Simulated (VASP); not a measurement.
# SrMg (Pm) in VASP: further runs

Runs on SrMg. Level: PBEsol. Tasks: single point.

All numbers are computed with VASP 6.6.1; they aren't measurements. Logs are shortened: lines on timing, memory, paths and dates and some standing lists are left out, and cuts for length are marked.

### Step 1. The cell of the first run

Symmetry: Pm, No. 6, monoclinic system. The conventional cell has a = 4.149 Å, b = 6.092 Å, c = 6.065 Å, α = 90.00°, β = 90.00°, γ = 90.00°. Within 4.6 Å of Sr (site symmetry m) lie 6 Mg at 3.51 to 3.84 Å and 6 Sr at 3.86 to 4.15 Å. Within 4.7 Å of Sr (site symmetry m) lie 6 Mg at 3.61 to 3.72 Å and 6 Sr at 3.86 to 4.15 Å. Within 4.6 Å of Mg (site symmetry m) lie 6 Sr at 3.51 to 3.84 Å and 6 Mg at 3.72 to 4.15 Å. Within 4.7 Å of Mg (site symmetry m) lie 6 Sr at 3.61 to 3.72 Å and 6 Mg at 3.72 to 4.15 Å.

### Step 2. Single point, PBEsol

INCAR

```
PREC = Accurate
ENCUT = 520
EDIFF = 1E-7
ISMEAR = -1
SIGMA = 0.1
LREAL = F
LASPH = T
NELM = 60
ALGO = Normal
ISIF = 2
LWAVE = F
LCHARG = F
GGA = PS
NBANDS = 20
```

KPOINTS

```
regular mesh
0
Gamma
  6 4 4
```

POSCAR

```
SrMg
1.0
    4.1488880000      0.0000000000      0.0000000000
    0.0000000000      6.0917120000      0.0000000000
    0.0000000000      0.0000000000      6.0651730000
Sr Mg
2 2
Direct
    0.0000000000      0.0000000000      0.9042259998
    0.5000000000      0.5000000000      0.0957740002
    0.4517943121      0.0000000000      0.4143059992
    0.0000000000      0.5000000000      0.5856940008
```

Potentials or basis: VASP PAW PBE potentials, release 64 (Sr_sv, Mg).

Command:

```bash
$ cat potpaw_PBE.64/Sr_sv/POTCAR potpaw_PBE.64/Mg/POTCAR > POTCAR
$ mpirun -np 1 vasp_std > vasp.out
```

OUTCAR:

```text
PREC = Accurate
   ENCUT = 520
   EDIFF = 1E-7
   ISMEAR = -1
   LREAL = F
   LASPH = T
   NELM = 60
   ISIF = 2
   GGA = PS

 ion  position               nearest neighbor table
   1  0.000  0.000  0.904-   3 3.51   4 3.61   4 3.61   3 3.62   3 3.74   3 3.84   2 3.86   2 3.86
                             2 3.86   2 3.86
   2  0.500  0.500  0.096-   3 3.61   3 3.61   4 3.62   4 3.62   4 3.72   4 3.72   1 3.86   1 3.86
                             1 3.86   1 3.86
   3  0.452  0.000  0.414-   1 3.51   2 3.61   2 3.61   1 3.62   1 3.74   1 3.84
   4  0.000  0.500  0.586-   1 3.61   1 3.61   2 3.62   2 3.62   2 3.72   2 3.72

  LATTYP: Found a simple orthorhombic cell.
 ALAT       =     4.1488880000
 B/A-ratio  =     1.4618791830
 C/A-ratio  =     1.4682758368

  Lattice vectors:

 A1 = (  -4.1488880000,   0.0000000000,   0.0000000000)
 A2 = (   0.0000000000,   0.0000000000,   6.0651730000)
 A3 = (   0.0000000000,   6.0917120000,   0.0000000000)

Analysis of symmetry for initial positions (statically):
=====================================================================
 Subroutine PRICEL returns:
 Original cell was already a primitive cell.

 Routine SETGRP: Setting up the symmetry group for a
 simple orthorhombic supercell.

 Subroutine GETGRP returns: Found  2 space group operations
 (whereof  2 operations were pure point group operations)
 out of a pool of  8 trial point group operations.

The static configuration has the point symmetry C_1h.

Analysis of symmetry for dynamics (positions and initial velocities):
=====================================================================
 Subroutine PRICEL returns:
 Original cell was already a primitive cell.

 Routine SETGRP: Setting up the symmetry group for a
 simple orthorhombic supercell.

 Subroutine GETGRP returns: Found  2 space group operations
 (whereof  2 operations were pure point group operations)
 out of a pool of  8 trial point group operations.

The dynamic configuration has the point symmetry C_1h.

 Subroutine INISYM returns: Found  2 space group operations
 (whereof  2 operations are pure point group operations),
 and found     1 'primitive' translations

----------------------------------------------------------------------------------------

                                     Primitive cell

  volume of cell :     153.2902

  direct lattice vectors                    reciprocal lattice vectors
     4.148888000  0.000000000  0.000000000     0.241028439  0.000000000  0.000000000
     0.000000000  6.091712000  0.000000000     0.000000000  0.164157465  0.000000000
     0.000000000  0.000000000  6.065173000     0.000000000  0.000000000  0.164875759

  length of vectors
     4.148888000  6.091712000  6.065173000     0.241028439  0.164157465  0.164875759

  position of ions in fractional coordinates (direct lattice)
     0.000000000  0.000000000  0.904226000
     0.500000000  0.500000000  0.095774000
     0.451794312  0.000000000  0.414305999
     0.000000000  0.500000000  0.585694001

  ion indices of the primitive-cell ions
   primitive index   ion index
                 1           1
                 2           2
                 3           3
                 4           4

----------------------------------------------------------------------------------------

 KPOINTS: regular mesh

Automatic generation of k-mesh.
 Grid dimensions read from file:
 generate k-points for:    6    4    4

 Generating k-lattice:

  Cartesian coordinates                     Fractional coordinates (reciprocal lattice)
     0.040171407  0.000000000  0.000000000     0.166666667  0.000000000  0.000000000
     0.000000000  0.041039366  0.000000000     0.000000000  0.250000000  0.000000000
     0.000000000  0.000000000  0.041218940     0.000000000  0.000000000  0.250000000

  Length of vectors
     0.040171407  0.041039366  0.041218940

  Shift w.r.t. Gamma in fractional coordinates (k-lattice)
     0.000000000  0.000000000  0.000000000

 Subroutine IBZKPT returns following result:
 ===========================================

 Found     42 irreducible k-points:

 Following reciprocal coordinates:
            Coordinates               Weight
  0.000000  0.000000  0.000000      1.000000
  0.166667  0.000000  0.000000      2.000000
  0.333333  0.000000  0.000000      2.000000
  0.500000  0.000000  0.000000      1.000000
  0.000000  0.250000  0.000000      2.000000
  0.166667  0.250000  0.000000      4.000000
[... 16 lines left out ...]
  0.333333 -0.250000 -0.250000      4.000000
  0.500000  0.250000  0.250000      4.000000
 [... further k-points ...]
   k-points           NKPTS =     42   k-points in BZ     NKDIM =     42   number of bands    NBANDS=     20
   number of dos      NEDOS =    301   number of ions     NIONS =      4
   total plane-waves  NPLWV =  73728
   dimension x,y,z NGX =    32 NGY =   48 NGZ =   48
   dimension x,y,z NGXF=    64 NGYF=   96 NGZF=   96
   ions per type =               2   2
   NGX,Y,Z   is equivalent  to a cutoff of  12.82, 13.10, 13.16 a.u.
   NGXF,Y,Z  is equivalent  to a cutoff of  25.64, 26.20, 26.31 a.u.
 SYSTEM =  unknown system
   PREC   = accura    normal or accurate (medium, high low for compatibility)
   ISTART =      0    job   : 0-new  1-cont  2-samecut
   ICHARG =      2    charge: 1-file 2-atom 10-const
   ISPIN  =      1    spin polarized calculation?
   LNONCOLLINEAR =      F non collinear calculations
   LSORBIT =      F    spin-orbit coupling
   LASPH  =      T    aspherical Exc in radial PAW
   ENCUT  =  520.0 eV  38.22 Ry    6.18 a.u.   7.71 11.33 11.28*2*pi/ulx,y,z
   NELM   =     60;   NELMIN=  2; NELMDL= -5     # of ELM steps
   EDIFF  = 0.1E-06   stopping-criterion for ELM
   LREAL  =      F    real-space projection
   EDIFFG = 0.1E-05   stopping-criterion for IOM
   NSW    =      0    number of steps for IOM
   IBRION =     -1    ionic relax: 0-MD 1-quasi-New 2-CG
   NFREE  =      0    steps in history (QN), initial steepest desc. (CG)
   ISIF   =      2    stress and relaxation
   ISYM   =      2    0-nonsym 1-usesym 2-fastsym
   POTIM  = 0.5000    time-step for ionic-motion
   TEBEG  =    0.0;   TEEND  =   0.0 temperature during run
   PSTRESS=    0.0 pullay stress
   NELECT =      24.0000    total number of electrons
   NUPDOWN=      -1.0000    fix difference up-down
   EMIN   =  10.00;   EMAX   =-10.00  energy-range for DOS
   EFERMI =   0.00;   METHOD = LEGACY
   ISMEAR =    -1;   SIGMA  =   0.10  broadening in eV -4-tet -1-fermi 0-gaus
   EFERMI_NEDOS =   21; number of points for ismear=-14 and -15
   IALGO  =     38    algorithm
   IMIX   =      4    mixing-type and parameters
     AMIX     =   0.40;   BMIX     =  1.00
     AMIX_MAG =   1.60;   BMIX_MAG =  1.00
  volume/ion in A,a.u.               =      38.32       258.61
  Fermi-wavevector in a.u.,A,eV,Ry     =   0.882349  1.667398 10.592681  0.778540
  Thomas-Fermi vector in A             =   2.002969
   LORBIT       =      0    0 simple, 1 ext, 2 COOP (PROOUT), +10 PAW based schemes
   GGA     = PS    functional components
   LHFCALC =     F    Hartree Fock is set to
   AEXX    =    0.0000 exact exchange contribution
   IVDW    =     0    specifies the selected vdW correction
   LEPSILON=     F    determine dielectric tensor
   LRPA    =     F    only Hartree local field effects (RPA)
 non-spin polarized calculation
  energy-cutoff  :      520.00
  volume of cell :      153.29
 maximum number of plane-waves:      4156
 NGX is ok and might be reduce to    32
   NGX = 15   NGY = 23   NGZ = 23

 number of electron      24.0000000 magnetization

 Free energy of the ion-electron system (eV)
  ---------------------------------------------------
  ext. energy  EPLUGINS =         0.00000000
  ---------------------------------------------------
  free energy    TOTEN  =        -6.76682725 eV

  energy without entropy =       -6.64271617  energy(sigma->0) =       -6.70477171

 E-fermi :   1.6161     XC(G=0):  -7.8608

 val. band max:        1.6136144611   @ k =   0.3333   0.0000  -0.2500
 cond. band min:       1.6187210349   @ k =   0.3333   0.0000   0.2500
 fundamental gap:      0.0051065738
 Fermi energy:         1.6161390579

 k-point     1 :       0.0000    0.0000    0.0000
  band No.  band energies     occupation
      1     -34.3852      2.00000
      2     -34.3493      2.00000
      3     -16.6052      2.00000
      4     -16.4020      2.00000
      5     -16.3957      2.00000
      6     -16.3801      2.00000
[... 12 lines left out ...]
     19       5.0621      0.00000
     20       5.1799      0.00000

 k-point     2 :       0.1667    0.0000    0.0000
  band No.  band energies     occupation
      1     -34.3810      2.00000
      2     -34.3499      2.00000
      3     -16.5803      2.00000
      4     -16.4287      2.00000
      5     -16.3990      2.00000
      6     -16.3782      2.00000
[... 12 lines left out ...]
     19       4.0805      0.00000
     20       5.2930      0.00000

 k-point     3 :       0.3333    0.0000    0.0000
  band No.  band energies     occupation
      1     -34.3708      2.00000
      2     -34.3528      2.00000
      3     -16.5144      2.00000
      4     -16.4816      2.00000
      5     -16.4394      2.00000
      6     -16.3684      2.00000
[... 12 lines left out ...]
     19       3.9552      0.00000
     20       4.3588      0.00000

 k-point     4 :       0.5000    0.0000    0.0000
  band No.  band energies     occupation
      1     -34.3607      2.00000
      2     -34.3593      2.00000
      3     -16.4925      2.00000
      4     -16.4925      2.00000
      5     -16.4305      2.00000
      6     -16.4289      2.00000
[... 429 lines left out ...]
 k-point    23 :       0.3333   -0.2500   -0.2500
  band No.  band energies     occupation
      1     -34.3682      2.00000
      2     -34.3554      2.00000
      3     -16.5553      2.00000
      4     -16.4940      2.00000
      5     -16.4295      2.00000
      6     -16.3703      2.00000
[... 12 lines left out ...]
     19       4.2512      0.00000
     20       4.7837      0.00000

 k-point    24 :       0.5000    0.2500    0.2500
  band No.  band energies     occupation
      1     -34.3606      2.00000
      2     -34.3593      2.00000
      3     -16.5503      2.00000
      4     -16.5497      2.00000
      5     -16.3919      2.00000
      6     -16.3911      2.00000
[... 12 lines left out ...]
     19       4.2666      0.00000
     20       4.3517      0.00000

 [... further k-points ...]
[... 5 lines left out ...]
  --------------------------------------------------------------------------------------
  -------------------------------------------------------------------------------------
  Total       -0.6766527     -0.6602356     -0.8473356      0.0000000      0.0000000     -0.1224407
  in kB       -7.0723233     -6.9007335     -8.8562884      0.0000000      0.0000000     -1.2797412
  external PRESSURE =      -7.6097817 kB  Pullay stress =       0.0000000 kB

 VOLUME and BASIS-vectors are now :
 -----------------------------------------------------------------------------
  energy-cutoff  :      520.00
  volume of cell :      153.29
      direct lattice vectors                 reciprocal lattice vectors
     4.148888000  0.000000000  0.000000000     0.241028439  0.000000000  0.000000000
     0.000000000  6.091712000  0.000000000     0.000000000  0.164157465  0.000000000
     0.000000000  0.000000000  6.065173000     0.000000000  0.000000000  0.164875759

 POSITION                                       TOTAL-FORCE (eV/Angst)
 -----------------------------------------------------------------------------------
      0.00000      0.00000      5.48429        -0.176204      0.000000     -0.026080
      2.07444      3.04586      0.58089         0.011731      0.000000      0.037117
      1.87444      0.00000      2.51284         0.145701      0.000000      0.021316
      0.00000      3.04586      3.55234         0.018773      0.000000     -0.032354
 -----------------------------------------------------------------------------------
    total drift:                               -0.000077     -0.000000     -0.000008

  FREE ENERGIE OF THE ION-ELECTRON SYSTEM (eV)
  ---------------------------------------------------
  free  energy   TOTEN  =        -6.7668272451 eV

  energy  without entropy=       -6.6427161706  energy(sigma->0) =       -6.70477171
```

Wall time 67 s (1 thread of Intel Xeon Platinum 8559C (Emerald Rapids), shared host); peak memory 0.32 GiB.

Results:

```yaml
Free_energy: -6.7668 eV
Pressure: -0.8 GPa
Largest_force: 0.178 eV/Å
Band_gap_on_the_k_mesh: zero (band 12 reaches 1.68 eV, above the bottom of band 13 at 1.50 eV)
```

Forces in eV/Å, atoms in the order of the input:
```
Sr  -0.176  0.000 -0.026
Sr   0.012  0.000  0.037
Mg   0.146  0.000  0.021
Mg   0.019  0.000 -0.032
```

Levels at points of the mesh, in eV from the Fermi level:
| k point | band 8 | band 9 | band 10 | band 11 | band 12 | band 13 | band 14 | band 15 | band 16 | band 17 |
| --- | --- | --- | --- | --- | --- | --- | --- | --- | --- | --- |
| (0.00, 0.00, 0.00) | -17.88 | -4.68 | -1.62 | -0.64 | -0.30 | -0.12 | 1.27 | 1.33 | 2.37 | 2.38 |
| (0.50, 0.00, 0.00) | -17.98 | -2.50 | -2.30 | -0.35 | -0.30 | 0.63 | 0.76 | 1.37 | 1.48 | 1.90 |
| (0.00, 0.50, 0.00) | -17.94 | -3.58 | -3.58 | -0.21 | -0.21 | 0.64 | 0.64 | 1.77 | 1.77 | 2.93 |
| (0.50, 0.50, 0.00) | -17.93 | -1.64 | -1.54 | -1.44 | -1.33 | 0.32 | 0.33 | 1.29 | 1.30 | 2.00 |
| (0.00, 0.00, 0.50) | -17.88 | -3.80 | -3.10 | -0.69 | -0.53 | 0.02 | 1.62 | 1.81 | 2.33 | 2.44 |
| (0.50, 0.00, 0.50) | -17.98 | -2.27 | -2.09 | -0.68 | -0.61 | 0.54 | 0.65 | 1.64 | 1.73 | 1.89 |
| (0.00, 0.50, 0.50) | -17.94 | -2.94 | -2.94 | -1.84 | -1.84 | 1.65 | 1.66 | 1.84 | 1.86 | 2.56 |
| (0.50, 0.50, 0.50) | -17.93 | -1.76 | -1.74 | -0.53 | -0.52 | -0.06 | -0.03 | 0.42 | 0.44 | 2.71 |

Caveat: the PAW data sets were made with another functional, which shifts forces and pressure a little.

### Step 3. Single point, PBEsol

INCAR

```
ALGO     = Normal         # electronic algorithm
EDIFF    = 1E-7           # SCF threshold, eV
ENCUT    = 520            # plane-wave cutoff, eV
GGA      = PS             # functional
ISIF     = 2              # what is computed and relaxed
ISMEAR   = -1             # smearing method
LASPH    = T              # aspherical terms in the spheres
LCHARG   = F              # write CHGCAR
LREAL    = F              # projectors in reciprocal space
LWAVE    = F              # write WAVECAR
NBANDS   = 20             # bands
NELM     = 100            # most SCF steps
PREC     = Accurate       # precision mode
SIGMA    = 0.1            # smearing width, eV
```

KPOINTS

```
k-points
0
Gamma
  6 4 4
```

Changes to POSCAR since step 2:

```diff
@@ -10,3 +10,3 @@
     0.5000000000      0.5000000000      0.0957740002
-    0.4517943121      0.0000000000      0.4143059992
+    0.5482056879      0.0000000000      0.4143059992
     0.0000000000      0.5000000000      0.5856940008
```

Potentials or basis: VASP PAW PBE potentials, release 64 (Sr_sv, Mg).

Command:

```bash
$ cat potpaw_PBE.64/Sr_sv/POTCAR potpaw_PBE.64/Mg/POTCAR > POTCAR
$ mpirun -np 1 vasp_std > vasp.out
```

Run time: 69 s. Hardware: 1 thread of Intel Xeon Platinum 8559C (Emerald Rapids), shared host; peak memory 0.33 GiB.

It converged, with:

```
Free energy            : -6.7668 eV
Pressure               : -0.8 GPa
Largest force          : 0.178 eV/Å
Band gap on the k mesh : zero (band 12 reaches 1.68 eV, above the bottom of band 13 at 1.50 eV)
```

Forces in eV/Å, atoms in the order of the input:
```
Sr   0.176  0.000 -0.026
Sr  -0.012  0.000  0.037
Mg  -0.146  0.000  0.021
Mg  -0.019  0.000 -0.032
```

Stress tensor (GPa, compression positive):
```
-0.71  0.00  0.13
 0.00 -0.69  0.00
 0.13  0.00 -0.89
```

Levels at points of the mesh, in eV from the Fermi level:
| k point | band 9 | band 10 | band 11 | band 12 | band 13 | band 14 | band 15 | band 16 |
| --- | --- | --- | --- | --- | --- | --- | --- | --- |
| (0.00, 0.00, 0.00) | -4.68 | -1.62 | -0.64 | -0.30 | -0.12 | 1.27 | 1.33 | 2.37 |
| (0.50, 0.00, 0.00) | -2.50 | -2.30 | -0.35 | -0.30 | 0.63 | 0.76 | 1.37 | 1.48 |
| (0.00, 0.50, 0.00) | -3.58 | -3.58 | -0.21 | -0.21 | 0.64 | 0.64 | 1.77 | 1.77 |
| (0.50, 0.50, 0.00) | -1.64 | -1.54 | -1.44 | -1.33 | 0.32 | 0.33 | 1.29 | 1.30 |
| (0.00, 0.00, 0.50) | -3.80 | -3.10 | -0.69 | -0.53 | 0.02 | 1.62 | 1.81 | 2.33 |
| (0.50, 0.00, 0.50) | -2.27 | -2.09 | -0.68 | -0.61 | 0.54 | 0.65 | 1.64 | 1.73 |
| (0.00, 0.50, 0.50) | -2.94 | -2.94 | -1.84 | -1.84 | 1.65 | 1.66 | 1.84 | 1.86 |
| (0.50, 0.50, 0.50) | -1.76 | -1.74 | -0.53 | -0.52 | -0.06 | -0.03 | 0.42 | 0.44 |

Caveat: the PAW data sets were made with another functional, which shifts forces and pressure a little.
